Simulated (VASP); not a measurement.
# Au (Fm-3m) in VASP: single point with PBEsol

Aim: the single point of Au with PBEsol.

Program: VASP 6.6.1. These are calculated values, not measurements. Logs are shortened: lines on timing, memory, paths and dates and some standing lists are left out, and cuts for length are marked.

**1. Starting point**

It takes space group Fm-3m (No. 225, cubic). The conventional cell has a = 4.072 Å, b = 4.072 Å, c = 4.072 Å, α = 90.00°, β = 90.00°, γ = 90.00°. Around Au (site symmetry m-3m) lie 12 Au at 2.88 Å.

**2. Single point, PBEsol, non-collinear spin, zero start, spin-orbit coupling**

INCAR reads:

```
SYSTEM = Au
PREC = Accurate
ENCUT = 520
EDIFF = 1E-7
ISMEAR = -1
SIGMA = 0.1
LREAL = .False.
LASPH = .True.
NELM = 150
ALGO = Normal
ISIF = 2
LWAVE = .False.
LCHARG = .False.
MAGMOM = 0 0 0
LORBIT = 11
LSORBIT = .True.
GGA_COMPAT = .False.
LORBMOM = .True.
LMAXMIX = 4
GGA = PS
NBANDS = 22
```

KPOINTS reads:

```
regular mesh
0
Gamma
  12 12 12
  0 0 0
```

POSCAR reads:

```
Au
1.0
    0.0000000000      2.0360000000      2.0360000000
    2.0360000000      0.0000000000      2.0360000000
    2.0360000000      2.0360000000      0.0000000000
Au
1
Direct
    0.0000000000      0.0000000000      0.0000000000
```

Potentials or basis: VASP PAW PBE potentials, release 64 (Au).

Command:

```sh
$ cat potpaw_PBE.64/Au/POTCAR > POTCAR
$ mpirun -np 1 vasp_ncl > vasp.out
```

OUTCAR:

```text
SYSTEM = Au
   PREC = Accurate
   ENCUT = 520
   EDIFF = 1E-7
   ISMEAR = -1
   LREAL = .False.
   LASPH = .True.
   NELM = 150
   ISIF = 2
   LORBIT = 11
   LSORBIT = .True.
   GGA = PS

 ion  position               nearest neighbor table
   1  0.000  0.000  0.000-

  LATTYP: Found a face centered cubic cell.
 ALAT       =     4.0720000000

  Lattice vectors:

 A1 = (   0.0000000000,   2.0360000000,   2.0360000000)
 A2 = (   2.0360000000,   0.0000000000,   2.0360000000)
 A3 = (   2.0360000000,   2.0360000000,   0.0000000000)

Analysis of symmetry for initial positions (statically):
=====================================================================
 Subroutine PRICEL returns:
 Original cell was already a primitive cell.

 Routine SETGRP: Setting up the symmetry group for a
 face centered cubic supercell.

 Subroutine GETGRP returns: Found 48 space group operations
[... 9 lines left out ...]

 Routine SETGRP: Setting up the symmetry group for a
 face centered cubic supercell.

 Subroutine GETGRP returns: Found 48 space group operations
 (whereof 48 operations were pure point group operations)
 out of a pool of 48 trial point group operations.

The dynamic configuration has the point symmetry O_h .

Analysis of structural, dynamic, and magnetic symmetry:
=====================================================================
 Subroutine PRICEL returns:
 Original cell was already a primitive cell.

 Routine SETGRP: Setting up the symmetry group for a
 face centered cubic supercell.

 Subroutine GETGRP returns: Found 48 space group operations
 (whereof 48 operations were pure point group operations)
 out of a pool of 48 trial point group operations.

The overall configuration has the point symmetry O_h .

 Subroutine INISYM returns: Found 48 space group operations
[... 5 lines left out ...]
                                     Primitive cell

  volume of cell :      16.8796

  direct lattice vectors                    reciprocal lattice vectors
     0.000000000  2.036000000  2.036000000    -0.245579568  0.245579568  0.245579568
     2.036000000  0.000000000  2.036000000     0.245579568 -0.245579568  0.245579568
     2.036000000  2.036000000  0.000000000     0.245579568  0.245579568 -0.245579568

  length of vectors
     2.879338813  2.879338813  2.879338813     0.425356289  0.425356289  0.425356289

  position of ions in fractional coordinates (direct lattice)
     0.000000000  0.000000000  0.000000000

  ion indices of the primitive-cell ions
   primitive index   ion index
                 1           1

----------------------------------------------------------------------------------------

 KPOINTS: regular mesh

Automatic generation of k-mesh.
 Grid dimensions read from file:
 generate k-points for:   12   12   12

 Generating k-lattice:

  Cartesian coordinates                     Fractional coordinates (reciprocal lattice)
    -0.020464964  0.020464964  0.020464964     0.083333333  0.000000000  0.000000000
     0.020464964 -0.020464964  0.020464964     0.000000000  0.083333333  0.000000000
     0.020464964  0.020464964 -0.020464964     0.000000000  0.000000000  0.083333333

  Length of vectors
     0.035446357  0.035446357  0.035446357

  Shift w.r.t. Gamma in fractional coordinates (k-lattice)
     0.000000000  0.000000000  0.000000000

 Subroutine IBZKPT returns following result:
 ===========================================

 Found     72 irreducible k-points:

 Following reciprocal coordinates:
            Coordinates               Weight
  0.000000  0.000000  0.000000      1.000000
  0.083333  0.000000  0.000000      8.000000
  0.166667  0.000000  0.000000      8.000000
  0.250000  0.000000  0.000000      8.000000
  0.333333  0.000000  0.000000      8.000000
  0.416667  0.000000  0.000000      8.000000
[... 16 lines left out ...]
  0.500000  0.166667  0.000000     24.000000
 -0.416667  0.166667  0.000000     24.000000
 [... further k-points ...]
   k-points           NKPTS =     72   k-points in BZ     NKDIM =     72   number of bands    NBANDS=     22
   number of dos      NEDOS =    301   number of ions     NIONS =      1
   total plane-waves  NPLWV =  13824
   dimension x,y,z NGX =    24 NGY =   24 NGZ =   24
   dimension x,y,z NGXF=    48 NGYF=   48 NGZF=   48
   ions per type =               1
   NGX,Y,Z   is equivalent  to a cutoff of  13.86, 13.86, 13.86 a.u.
   NGXF,Y,Z  is equivalent  to a cutoff of  27.71, 27.71, 27.71 a.u.
 SYSTEM =  Au
   PREC   = accura    normal or accurate (medium, high low for compatibility)
   ISTART =      0    job   : 0-new  1-cont  2-samecut
   ICHARG =      2    charge: 1-file 2-atom 10-const
   ISPIN  =      1    spin polarized calculation?
   LNONCOLLINEAR =      T non collinear calculations
   LSORBIT =      T    spin-orbit coupling
   LASPH  =      T    aspherical Exc in radial PAW
   ENCUT  =  520.0 eV  38.22 Ry    6.18 a.u.   5.35  5.35  5.35*2*pi/ulx,y,z
   NELM   =    150;   NELMIN=  2; NELMDL= -5     # of ELM steps
   EDIFF  = 0.1E-06   stopping-criterion for ELM
   LREAL  =      F    real-space projection
   EDIFFG = 0.1E-05   stopping-criterion for IOM
   NSW    =      0    number of steps for IOM
   IBRION =     -1    ionic relax: 0-MD 1-quasi-New 2-CG
   NFREE  =      0    steps in history (QN), initial steepest desc. (CG)
   ISIF   =      2    stress and relaxation
   ISYM   =      2    0-nonsym 1-usesym 2-fastsym
   POTIM  = 0.5000    time-step for ionic-motion
   TEBEG  =    0.0;   TEEND  =   0.0 temperature during run
   PSTRESS=    0.0 pullay stress
   NELECT =      11.0000    total number of electrons
   NUPDOWN=      -1.0000    fix difference up-down
   EMIN   =  10.00;   EMAX   =-10.00  energy-range for DOS
   EFERMI =   0.00;   METHOD = LEGACY
   ISMEAR =    -1;   SIGMA  =   0.10  broadening in eV -4-tet -1-fermi 0-gaus
   EFERMI_NEDOS =   21; number of points for ismear=-14 and -15
   IALGO  =     38    algorithm
   IMIX   =      4    mixing-type and parameters
     AMIX     =   0.40;   BMIX     =  1.00
     AMIX_MAG =   1.60;   BMIX_MAG =  1.00
  volume/ion in A,a.u.               =      16.88       113.91
  Fermi-wavevector in a.u.,A,eV,Ry     =   1.419334  2.682152 27.409061  2.014509
  Thomas-Fermi vector in A             =   2.540365
   LORBIT       =     11    0 simple, 1 ext, 2 COOP (PROOUT), +10 PAW based schemes
   GGA     = PS    functional components
   LHFCALC =     F    Hartree Fock is set to
   AEXX    =    0.0000 exact exchange contribution
   IVDW    =     0    specifies the selected vdW correction
   LEPSILON=     F    determine dielectric tensor
   LRPA    =     F    only Hartree local field effects (RPA)
  energy-cutoff  :      520.00
  volume of cell :       16.88
 maximum number of plane-waves:       934
 NGX is ok and might be reduce to    24
   NGX = 11   NGY = 11   NGZ = 11

 number of electron      11.0000000 magnetization       0.0000000      0.0000000      0.0000000

 number of electron      10.9999999 magnetization      -0.0000000     -0.0000000      0.0000000

 number of electron      10.9999999 magnetization       0.0000000      0.0000000     -0.0000000

 Free energy of the ion-electron system (eV)
  ---------------------------------------------------
  ext. energy  EPLUGINS =         0.00000000
  ---------------------------------------------------
  free energy    TOTEN  =        -4.21719751 eV

  energy without entropy =       -4.20409980  energy(sigma->0) =       -4.21064865

 E-fermi :   9.4581     XC(G=0): -12.9499

 val. band max:        9.4218530341   @ k =   0.5000   0.3333   0.1667
 cond. band min:       9.5819281912   @ k =   0.5000   0.2500   0.0833
 fundamental gap:      0.1600751571
 Fermi energy:         9.4581061273

 k-point     1 :       0.0000    0.0000    0.0000
  band No.  band energies     occupation
      1      -0.5856      1.00000
      2      -0.5856      1.00000
      3       4.0775      1.00000
      4       4.0775      1.00000
      5       4.0775      1.00000
      6       4.0775      1.00000
[... 14 lines left out ...]
     21      32.8845      0.00000
     22      32.8845      0.00000
[... 552 lines left out ...]
  band No.  band energies     occupation
      1       2.5514      1.00000
      2       2.5514      1.00000
      3       3.8986      1.00000
      4       3.8986      1.00000
      5       5.1650      1.00000
      6       5.1650      1.00000
[... 14 lines left out ...]
     21      34.1114      0.00000
     22      34.1114      0.00000

 [... further k-points ...]
[... 5 lines left out ...]
  --------------------------------------------------------------------------------------
  -------------------------------------------------------------------------------------
  Total        0.0062582      0.0062582      0.0062582     -0.0000000      0.0000000     -0.0000000
  in kB        0.5940182      0.5940182      0.5940182     -0.0000000      0.0000000     -0.0000000
  external PRESSURE =       0.5940182 kB  Pullay stress =       0.0000000 kB

 VOLUME and BASIS-vectors are now :
 -----------------------------------------------------------------------------
  energy-cutoff  :      520.00
  volume of cell :       16.88
      direct lattice vectors                 reciprocal lattice vectors
     0.000000000  2.036000000  2.036000000    -0.245579568  0.245579568  0.245579568
     2.036000000  0.000000000  2.036000000     0.245579568 -0.245579568  0.245579568
     2.036000000  2.036000000  0.000000000     0.245579568  0.245579568 -0.245579568

 POSITION                                       TOTAL-FORCE (eV/Angst)
 -----------------------------------------------------------------------------------
      0.00000      0.00000      0.00000         0.000000      0.000000      0.000000
 -----------------------------------------------------------------------------------
    total drift:                               -0.000000      0.000000     -0.000000

  FREE ENERGIE OF THE ION-ELECTRON SYSTEM (eV)
  ---------------------------------------------------
  free  energy   TOTEN  =        -4.2171975090 eV

  energy  without entropy=       -4.2040997993  energy(sigma->0) =       -4.21064865

 orbital moment (x)

 # of ion     p       d       tot
 ----------------------------------------
  1         0.000   0.000   0.000
 ----------------------------------------
            0.000   0.000   0.000

 orbital moment (y)

 # of ion     p       d       tot
 ----------------------------------------
  1         0.000   0.000   0.000
 ----------------------------------------
            0.000   0.000   0.000

 orbital moment (z)

 # of ion     p       d       tot
 ----------------------------------------
  1         0.000   0.000   0.000
 ----------------------------------------
            0.000   0.000   0.000

 Spin-Orbit-Coupling matrix elements

 Ion:    1  E_soc:     -0.5960747
 l=   1
     0.0000000    -0.0271950    -0.0271950
    -0.0271950     0.0000000    -0.0271950
    -0.0271950    -0.0271950     0.0000000
 l=   2
     0.0000000    -0.0158132     0.0000000    -0.0158132    -0.0563376
    -0.0158132     0.0000000    -0.0422532    -0.0158132    -0.0140844
     0.0000000    -0.0422532     0.0000000    -0.0422532     0.0000000
    -0.0158132    -0.0158132    -0.0422532     0.0000000    -0.0140844
    -0.0563376    -0.0140844     0.0000000    -0.0140844     0.0000000
 l=   3
     0.0000000     0.0000000     0.0000000     0.0000000     0.0000000     0.0000000     0.0000000
     0.0000000     0.0000000     0.0000000     0.0000000     0.0000000     0.0000000     0.0000000
     0.0000000     0.0000000     0.0000000     0.0000000     0.0000000     0.0000000     0.0000000
     0.0000000     0.0000000     0.0000000     0.0000000     0.0000000     0.0000000     0.0000000
     0.0000000     0.0000000     0.0000000     0.0000000     0.0000000     0.0000000     0.0000000
     0.0000000     0.0000000     0.0000000     0.0000000     0.0000000     0.0000000     0.0000000
     0.0000000     0.0000000     0.0000000     0.0000000     0.0000000     0.0000000     0.0000000

 total charge

# of ion       s       p       d       tot
------------------------------------------
    1        0.540   0.383   8.727   9.650

 magnetization (x)

# of ion       s       p       d       tot
------------------------------------------
    1        0.000   0.000   0.000   0.000

 magnetization (y)

# of ion       s       p       d       tot
------------------------------------------
    1        0.000   0.000  -0.000   0.000

 magnetization (z)

# of ion       s       p       d       tot
------------------------------------------
    1       -0.000  -0.000  -0.000  -0.000
```

Wall time 31 s (1 thread of Intel Xeon Platinum 8488C (Sapphire Rapids), shared host); peak memory 0.22 GiB.

What came out:

```
Free energy                                           : -4.2172 eV
Pressure                                              : 0.1 GPa
Net moment                                            : 0.00 μB per cell
Valence electrons inside the program's atomic spheres : Au 9.65
```

Moments on the atoms (μB; x, y, z):
```
Au  0.00 0.00 0.00
```

Caveat: the PAW data sets were made with another functional, which shifts forces and pressure a little.
